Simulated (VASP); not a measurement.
# LiNbO2: the band gap, functional by functional, part 2 of 3

Aim: the gap of LiNbO2 on one structure at many levels of theory. The starting structure is a computed structure from the Materials Project. The atoms were first relaxed with LDA in that cell, in a run that isn't shown, and the relaxed structure is the one below. Meshes and data sets differ where the inputs say so.

VASP 6.6.1.

Results so far: LDA 1.588 eV; PBE 1.628 eV.

## (4) Bands with r2SCAN

Level of this step: r2SCAN; plane waves and PAW (Nb_sv, O, Li_sv) (VASP).

r2SCAN adds the kinetic-energy density, costs more than a GGA and is run with LASPH.

INCAR reads:

```
SYSTEM = LiNbO2
PREC = Accurate
ENCUT = 580
EDIFF = 1E-06
NELM = 100
ISMEAR = 0
SIGMA = 0.03
LREAL = .FALSE.
ALGO = Normal
METAGGA = R2SCAN
LASPH = .TRUE.
NBANDS = 48
LORBIT = 11
LWAVE = .FALSE.
LCHARG = .FALSE.
KPAR = 8
```

POSCAR reads:

```
LiNbO2
1.0
    2.9217847386      0.0000000000      0.0000000000
   -1.4608923693      2.5303398080      0.0000000000
    0.0000000000      0.0000000000     10.4510348600
Nb O Li
2 4 2
Direct
    0.6666666667      0.3333333333      0.2500000000
    0.3333333333      0.6666666667      0.7500000000
    0.6666666667      0.3333333333      0.8745813633
    0.6666666667      0.3333333333      0.6254186367
    0.3333333333      0.6666666667      0.3745813633
    0.3333333333      0.6666666667      0.1254186367
    0.0000000000      0.0000000000      0.5000000000
    0.0000000000      0.0000000000      0.0000000000
```

KPOINTS reads:

```
Automatic mesh
0
Gamma
9 9 2
0 0 0
```

KPOINTS_OPT reads:

```
Line mode
8
Line-mode
Reciprocal
  0.00000000   0.00000000   0.00000000 GAMMA
  0.50000000   0.00000000   0.00000000 M

  0.50000000   0.00000000   0.00000000 M
  0.33333333   0.33333333   0.00000000 K

  0.33333333   0.33333333   0.00000000 K
  0.00000000   0.00000000   0.00000000 GAMMA

  0.00000000   0.00000000   0.00000000 GAMMA
  0.00000000   0.00000000   0.50000000 A

  0.00000000   0.00000000   0.50000000 A
  0.50000000   0.00000000   0.50000000 L

  0.50000000   0.00000000   0.50000000 L
  0.33333333   0.33333333   0.50000000 H

  0.33333333   0.33333333   0.50000000 H
  0.00000000   0.00000000   0.50000000 A

  0.50000000   0.00000000   0.50000000 L
  0.50000000   0.00000000   0.00000000 M

  0.33333333   0.33333333   0.00000000 K
  0.33333333   0.33333333   0.50000000 H
```

The projector-augmented-wave data sets are Nb_sv, O and Li_sv (PBE family, release 64).

Command:

```bash
$ mpirun -np 8 vasp_std
```

Log:

```text
[banner, memory and clock lines left out]
running    8 mpi-ranks, on    1 nodes
[...]
[... a notice as in an earlier step ...]

|                                                                             |
|               ----> ADVICE to this user running VASP <----                  |
|                                                                             |
|     You enforced a specific xc type in the INCAR file but a different       |
|     [... a line on the potential file left out ...]
|     I HOPE YOU KNOW WHAT YOU ARE DOING!                                     |
|                                                                             |

 LDA part: xc-table for (None), standard interpolation
 POSCAR, INCAR and KPOINTS ok, starting setup
[...]
entering main loop
       N       E                     dE             d eps       ncg     rms          rms(c)
DAV:   1     0.572179857624E+03    0.57218E+03   -0.31261E+04  2304   0.138E+03
DAV:   2    -0.701517417918E+02   -0.64233E+03   -0.60830E+03  2408   0.464E+02
[...]
DAV:  16    -0.994802966772E+02   -0.25764E-06   -0.10298E-07  1600   0.288E-03
   1 F= -.99480297E+02 E0= -.99480297E+02  d E =-.129387E-43
 Start KPOINTS_OPT (optional k-point list driver)
k-point batch [1-24\72]
       N       E                     dE             ncg
DAV:   1     0.201083051646E+04   -0.38929E+05     2304
DAV:   2    -0.139006217576E+05   -0.15911E+05     2368
DAV:   3    -0.151642839607E+05   -0.12637E+04     3464
DAV:   4    -0.152845061970E+05   -0.12022E+03     3896
[...]
DAV:   8    -0.152879350287E+05   -0.50866E-04     3456
DAV:   9    -0.152879350299E+05   -0.12468E-05     2216
DAV:  10    -0.152879350301E+05   -0.15375E-06     1952
[...]
k-point batch [49-72\72]
       N       E                     dE             ncg
DAV:   1     0.150418787563E+04   -0.50981E+05     2304
DAV:   2    -0.140405865807E+05   -0.15545E+05     2368
DAV:   3    -0.152509872157E+05   -0.12104E+04     3456
DAV:   4    -0.153605638498E+05   -0.10958E+03     3824
DAV:   5    -0.153634821531E+05   -0.29183E+01     3376
DAV:   6    -0.153635374864E+05   -0.55333E-01     3520
DAV:   7    -0.153635390200E+05   -0.15336E-02     3248
DAV:   8    -0.153635390564E+05   -0.36417E-04     3112
DAV:   9    -0.153635390573E+05   -0.95691E-06     2304
```

Wall time 1.9 min (8 MPI ranks of Intel Xeon Platinum 8175M at 2.50GHz (Skylake/Cascade Lake), shared host); peak memory 2.7 GiB; 15 min of CPU time.

Parts of OUTCAR (step 4):

```text
  Total       -1.2984247     -1.2984247      0.9700553      0.0000000      0.0000000      0.0000000
  in kB      -26.9240879    -26.9240879     20.1150315      0.0000000      0.0000000      0.0000000
  external PRESSURE =     -11.2443815 kB  Pullay stress =       0.0000000 kB

 POSITION                                       TOTAL-FORCE (eV/Angst)
 -----------------------------------------------------------------------------------
      1.46089      0.84345      2.61276         0.000000     -0.000000      0.000000
     -0.00000      1.68689      7.83828        -0.000000      0.000000      0.000000
      1.46089      0.84345      9.14028         0.000000     -0.000000      0.465422
      1.46089      0.84345      6.53627         0.000000     -0.000000     -0.465422
     -0.00000      1.68689      3.91476        -0.000000      0.000000      0.465422
     -0.00000      1.68689      1.31075        -0.000000      0.000000     -0.465422
      0.00000      0.00000      5.22552        -0.000000      0.000000      0.000000
      0.00000      0.00000      0.00000        -0.000000      0.000000      0.000000
 -----------------------------------------------------------------------------------
    total drift:                                0.000000     -0.000000      0.000000

  FREE ENERGIE OF THE ION-ELECTRON SYSTEM (eV)
  ---------------------------------------------------
  free  energy   TOTEN  =       -99.4802966772 eV

  energy  without entropy=      -99.4802966772  energy(sigma->0) =      -99.48029668

[... 2 parts as in an earlier step ...]

[... 1 further part left out ...]
[key lines of the parts left out:]
E-fermi :   9.1529
```

r2SCAN gives a direct gap of 1.813 eV. The least gap is +0.226 eV from that of LDA.

## (5) Bands with TB-mBJ

TB-mBJ is a local potential fitted to gaps: it costs far less than a hybrid but gives no energy. Its energies, forces and stress mean nothing.

INCAR, as its differences from that of step 4:

```diff
@@ -4,3 +4,3 @@
 EDIFF = 1E-06
-NELM = 100
+NELM = 150
 ISMEAR = 0
@@ -9,3 +9,3 @@
 ALGO = Normal
-METAGGA = R2SCAN
+METAGGA = MBJ
 LASPH = .TRUE.
```

POSCAR is that of step 4.

KPOINTS is that of step 4.

KPOINTS_OPT is that of step 4.

Command:

```bash
$ mpirun -np 8 vasp_std
```

Log:

```text
[banner, memory and clock lines left out]
running    8 mpi-ranks, on    1 nodes
[...]
[... a notice as in an earlier step ...]

 [... a notice as in an earlier step ...]

 LDA part: xc-table for (None), standard interpolation
 POSCAR, INCAR and KPOINTS ok, starting setup
[...]
entering main loop
       N       E                     dE             d eps       ncg     rms          rms(c)
DAV:   1     0.104766467814E+04    0.10477E+04   -0.30560E+04  2304   0.134E+03
DAV:   2     0.422717787510E+03   -0.62495E+03   -0.59259E+03  2368   0.451E+02
DAV:   3     0.370325272978E+03   -0.52393E+02   -0.50935E+02  3512   0.118E+02
DAV:   4     0.365128302525E+03   -0.51970E+01   -0.50786E+01  3976   0.307E+01
[...]
DAV:  57     0.374338929450E+03    0.83930E-04   -0.44295E-09  1200   0.525E-04    0.207E-04
DAV:  58     0.374338953255E+03    0.23805E-04   -0.15171E-09  1200   0.371E-04    0.263E-04
DAV:  59     0.374338952525E+03   -0.72986E-06   -0.60369E-10  1200   0.229E-04
   1 F= 0.37433895E+03 E0= 0.37433895E+03  d E =-.101783E-44
 Start KPOINTS_OPT (optional k-point list driver)
k-point batch [1-24\72]
       N       E                     dE             ncg
DAV:   1     0.332318349280E+04   -0.37617E+05     2304
DAV:   2    -0.124547473698E+05   -0.15778E+05     2368
DAV:   3    -0.137320042004E+05   -0.12773E+04     3448
DAV:   4    -0.138577956000E+05   -0.12579E+03     3840
[...]
DAV:   8    -0.138631233412E+05   -0.59803E-04     3328
DAV:   9    -0.138631233428E+05   -0.16029E-05     2312
DAV:  10    -0.138631233430E+05   -0.15852E-06     1832
[...]
k-point batch [49-72\72]
       N       E                     dE             ncg
DAV:   1     0.281322307336E+04   -0.49672E+05     2304
DAV:   2    -0.125800543814E+05   -0.15393E+05     2352
DAV:   3    -0.138108979379E+05   -0.12308E+04     3480
DAV:   4    -0.139247665002E+05   -0.11387E+03     3768
[...]
DAV:   8    -0.139293977364E+05   -0.46730E-04     3112
DAV:   9    -0.139293977377E+05   -0.12960E-05     2320
DAV:  10    -0.139293977378E+05   -0.15351E-06     1864
```

Elapsed: 2 min, on 8 MPI ranks; peak memory 2.9 GiB.

From OUTCAR (step 5):

```text
  Total      -65.9965553    -65.9965553    -59.4421915      0.0000000      0.0000000      0.0000000
  in kB    -1368.5021677  -1368.5021677  -1232.5911198      0.0000000      0.0000000      0.0000000
  external PRESSURE =   -1323.1984851 kB  Pullay stress =       0.0000000 kB

 POSITION                                       TOTAL-FORCE (eV/Angst)
 -----------------------------------------------------------------------------------
      1.46089      0.84345      2.61276        -0.000000      0.000000     -0.000000
     -0.00000      1.68689      7.83828         0.000000     -0.000000     -0.000000
      1.46089      0.84345      9.14028        -0.000000      0.000000      2.012992
      1.46089      0.84345      6.53627        -0.000000      0.000000     -2.012992
     -0.00000      1.68689      3.91476         0.000000     -0.000000      2.012992
     -0.00000      1.68689      1.31075         0.000000     -0.000000     -2.012992
      0.00000      0.00000      5.22552         0.000000      0.000000     -0.000000
      0.00000      0.00000      0.00000         0.000000      0.000000     -0.000000
 -----------------------------------------------------------------------------------
    total drift:                                0.000000     -0.000000      0.000000

  FREE ENERGIE OF THE ION-ELECTRON SYSTEM (eV)
  ---------------------------------------------------
  free  energy   TOTEN  =       374.3389525250 eV

  energy  without entropy=      374.3389525250  energy(sigma->0) =      374.33895252

[... 2 parts as in an earlier step ...]

[... 1 further part left out ...]
[key lines of the parts left out:]
E-fermi :   9.8883
```

TB-mBJ gives a direct gap of 1.903 eV. The least gap is +0.316 eV from that of LDA.

## (6) Bands with LDA+U (Nb d 2 eV)

The U is chosen by hand, not computed for this crystal, and pushes the named shell towards whole occupations.

INCAR reads:

```
SYSTEM = LiNbO2
PREC = Accurate
ENCUT = 580
EDIFF = 1E-06
NELM = 100
ISMEAR = 0
SIGMA = 0.03
LREAL = .FALSE.
ALGO = Normal
GGA = CA
NBANDS = 48
LDAU = .TRUE.
LDAUTYPE = 2
LDAUL = 2 -1 -1
LDAUU = 2 0 0
LDAUJ = 0 0 0
LDAUPRINT = 1
LASPH = .TRUE.
LMAXMIX = 4
LORBIT = 11
LWAVE = .FALSE.
LCHARG = .FALSE.
KPAR = 8
```

POSCAR is that of step 5.

KPOINTS is that of step 5.

KPOINTS_OPT is that of step 5.

Potentials, in the order of the species: Nb_sv, O and Li_sv (LDA family, release 64).

Command:

```bash
$ mpirun -np 8 vasp_std
```

Log:

```text
[banner, memory and clock lines left out]
running    8 mpi-ranks, on    1 nodes
[...]
[... a notice as in an earlier step ...]

 LDA part: xc-table for (Slater(with rela. corr.)+CA(PZ))
 , standard interpolation
 POSCAR, INCAR and KPOINTS ok, starting setup
[...]
entering main loop
       N       E                     dE             d eps       ncg     rms          rms(c)
DAV:   1     0.630345975794E+03    0.63035E+03   -0.30051E+04  2304   0.135E+03
DAV:   2    -0.167093715095E+02   -0.64706E+03   -0.60863E+03  2648   0.473E+02
DAV:   3    -0.718314415559E+02   -0.55122E+02   -0.54128E+02  3968   0.129E+02
DAV:   4    -0.755322907223E+02   -0.37008E+01   -0.36369E+01  4032   0.255E+01
[...]
DAV:  12    -0.663661053093E+02    0.24585E-04   -0.15355E-04  3560   0.974E-02    0.120E-02
DAV:  13    -0.663661038917E+02    0.14177E-05   -0.21141E-05  3608   0.364E-02    0.669E-03
DAV:  14    -0.663661035291E+02    0.36258E-06   -0.24623E-06  2536   0.117E-02
   1 F= -.66366104E+02 E0= -.66366104E+02  d E =-.254969E-23
 Start KPOINTS_OPT (optional k-point list driver)
k-point batch [1-24\72]
       N       E                     dE             ncg
DAV:   1     0.300950539272E+04   -0.37931E+05     2304
DAV:   2    -0.126464198684E+05   -0.15656E+05     2440
DAV:   3    -0.140510213217E+05   -0.14046E+04     3984
DAV:   4    -0.141566063383E+05   -0.10559E+03     3960
[...]
DAV:   8    -0.141620231719E+05   -0.74534E-04     3752
DAV:   9    -0.141620231746E+05   -0.27795E-05     2544
DAV:  10    -0.141620231748E+05   -0.12818E-06     2024
[...]
k-point batch [49-72\72]
       N       E                     dE             ncg
DAV:   1     0.251214902639E+04   -0.49973E+05     2304
DAV:   2    -0.127762502467E+05   -0.15288E+05     2456
DAV:   3    -0.141310824491E+05   -0.13548E+04     3936
DAV:   4    -0.142315696396E+05   -0.10049E+03     3896
[...]
DAV:   8    -0.142366845390E+05   -0.68648E-04     3504
DAV:   9    -0.142366845405E+05   -0.15785E-05     2600
DAV:  10    -0.142366845407E+05   -0.12690E-06     1936
```

It took 40 s on 8 MPI ranks; peak memory 2.4 GiB; 5.2 min of CPU time.

Parts of OUTCAR (step 6):

```text
  Total       -3.5539338     -3.5539338     -2.1739547      0.0000000      0.0000000     -0.0000000
  in kB      -73.6942420    -73.6942420    -45.0790446      0.0000000      0.0000000     -0.0000000
  external PRESSURE =     -64.1558428 kB  Pullay stress =       0.0000000 kB

 POSITION                                       TOTAL-FORCE (eV/Angst)
 -----------------------------------------------------------------------------------
      1.46089      0.84345      2.61276         0.000000     -0.000000      0.000000
     -0.00000      1.68689      7.83828        -0.000000      0.000000      0.000000
      1.46089      0.84345      9.14028         0.000000      0.000000      0.185194
      1.46089      0.84345      6.53627         0.000000     -0.000000     -0.185194
     -0.00000      1.68689      3.91476        -0.000000      0.000000      0.185194
     -0.00000      1.68689      1.31075        -0.000000      0.000000     -0.185194
      0.00000      0.00000      5.22552         0.000000      0.000000      0.000000
      0.00000      0.00000      0.00000         0.000000      0.000000      0.000000
 -----------------------------------------------------------------------------------
    total drift:                                0.000000     -0.000000      0.000000

  FREE ENERGIE OF THE ION-ELECTRON SYSTEM (eV)
  ---------------------------------------------------
  free  energy   TOTEN  =       -66.3661035291 eV

  energy  without entropy=      -66.3661035291  energy(sigma->0) =      -66.36610353

[... 2 parts as in an earlier step ...]

[... 1 further part left out ...]
[key lines of the parts left out:]
E-fermi :   9.1419
```

LDA+U (Nb d 2 eV) gives a direct gap of 1.650 eV. The least gap is +0.062 eV from that of LDA.

## (7) Bands with r2SCAN+U (Nb d 1 eV)

INCAR, as its differences from that of step 6:

```diff
@@ -9,3 +9,4 @@
 ALGO = Normal
-GGA = CA
+METAGGA = R2SCAN
+LASPH = .TRUE.
 NBANDS = 48
@@ -14,6 +15,5 @@
 LDAUL = 2 -1 -1
-LDAUU = 2 0 0
+LDAUU = 1 0 0
 LDAUJ = 0 0 0
 LDAUPRINT = 1
-LASPH = .TRUE.
 LMAXMIX = 4
```

POSCAR is that of step 6.

KPOINTS is that of step 6.

KPOINTS_OPT is that of step 6.

The projector-augmented-wave data sets are Nb_sv, O and Li_sv (PBE family, release 64).

Command:

```bash
$ mpirun -np 8 vasp_std
```

Log:

```text
[... set-up lines as in an earlier step ...]
 entering main loop
       N       E                     dE             d eps       ncg     rms          rms(c)
DAV:   1     0.573361805328E+03    0.57336E+03   -0.31302E+04  2304   0.138E+03
DAV:   2    -0.681413739611E+02   -0.64150E+03   -0.60712E+03  2448   0.467E+02
DAV:   3    -0.122022094600E+03   -0.53881E+02   -0.52500E+02  3576   0.122E+02
DAV:   4    -0.127245351036E+03   -0.52233E+01   -0.50880E+01  3920   0.310E+01
[...]
DAV:  14    -0.977218741662E+02   -0.18545E-04   -0.52574E-06  2832   0.141E-02    0.256E-03
DAV:  15    -0.977218789256E+02   -0.47594E-05   -0.66002E-07  1800   0.630E-03    0.169E-03
DAV:  16    -0.977218789635E+02   -0.37910E-07   -0.17687E-07  1600   0.404E-03
   1 F= -.97721879E+02 E0= -.97721879E+02  d E =-.108252E-22
 Start KPOINTS_OPT (optional k-point list driver)
k-point batch [1-24\72]
       N       E                     dE             ncg
DAV:   1     0.201245453506E+04   -0.38928E+05     2304
DAV:   2    -0.138867509715E+05   -0.15899E+05     2400
DAV:   3    -0.151640760021E+05   -0.12773E+04     3520
DAV:   4    -0.152811631610E+05   -0.11709E+03     3896
[...]
DAV:   8    -0.152849458832E+05   -0.41841E-04     3448
DAV:   9    -0.152849458845E+05   -0.12589E-05     2248
DAV:  10    -0.152849458847E+05   -0.18322E-06     1928
[...]
k-point batch [49-72\72]
       N       E                     dE             ncg
DAV:   1     0.150585177425E+04   -0.50980E+05     2304
DAV:   2    -0.140183426142E+05   -0.15524E+05     2376
DAV:   3    -0.152478487554E+05   -0.12295E+04     3496
DAV:   4    -0.153566952904E+05   -0.10885E+03     3800
DAV:   5    -0.153601615688E+05   -0.34663E+01     3456
DAV:   6    -0.153602340419E+05   -0.72473E-01     3472
DAV:   7    -0.153602367375E+05   -0.26956E-02     3384
DAV:   8    -0.153602367817E+05   -0.44192E-04     3288
DAV:   9    -0.153602367826E+05   -0.90352E-06     2272
```

It took 2 min on 8 MPI ranks; peak memory 2.8 GiB; 16 min of CPU time.

Parts of OUTCAR (step 7):

```text
  Total       -0.5225076     -0.5225076      1.5221049      0.0000000     -0.0000000      0.0000000
  in kB      -10.8346984    -10.8346984     31.5623116      0.0000000     -0.0000000      0.0000000
  external PRESSURE =       3.2976382 kB  Pullay stress =       0.0000000 kB

 POSITION                                       TOTAL-FORCE (eV/Angst)
 -----------------------------------------------------------------------------------
      1.46089      0.84345      2.61276         0.000000      0.000000     -0.000000
     -0.00000      1.68689      7.83828        -0.000000     -0.000000     -0.000000
      1.46089      0.84345      9.14028         0.000000     -0.000000      0.556400
      1.46089      0.84345      6.53627        -0.000000      0.000000     -0.556400
     -0.00000      1.68689      3.91476         0.000000      0.000000      0.556400
     -0.00000      1.68689      1.31075        -0.000000      0.000000     -0.556400
      0.00000      0.00000      5.22552         0.000000      0.000000     -0.000000
      0.00000      0.00000      0.00000         0.000000      0.000000     -0.000000
 -----------------------------------------------------------------------------------
    total drift:                                0.000000     -0.000000      0.000000

  FREE ENERGIE OF THE ION-ELECTRON SYSTEM (eV)
  ---------------------------------------------------
  free  energy   TOTEN  =       -97.7218789635 eV

  energy  without entropy=      -97.7218789635  energy(sigma->0) =      -97.72187896

[... 2 parts as in an earlier step ...]

[... 1 further part left out ...]
[key lines of the parts left out:]
E-fermi :   9.1175
```

r2SCAN+U (Nb d 1 eV) gives a direct gap of 1.850 eV. The least gap is +0.262 eV from that of LDA.

(Part 2 of 3 ends here.)

[Lines on the potential files, build, host, timing and source positions are cut from VASP's logs without a mark.]

[Logs are printed without paths, hosts, clocks, repeated set-up lines and the standing remarks that a program may print on its own settings, such as how far it seeks lower states.]

[Hosts, paths, dates, database ids (printed as entryN), source tags and the programs' standing remarks are cut or masked in the printed files.]
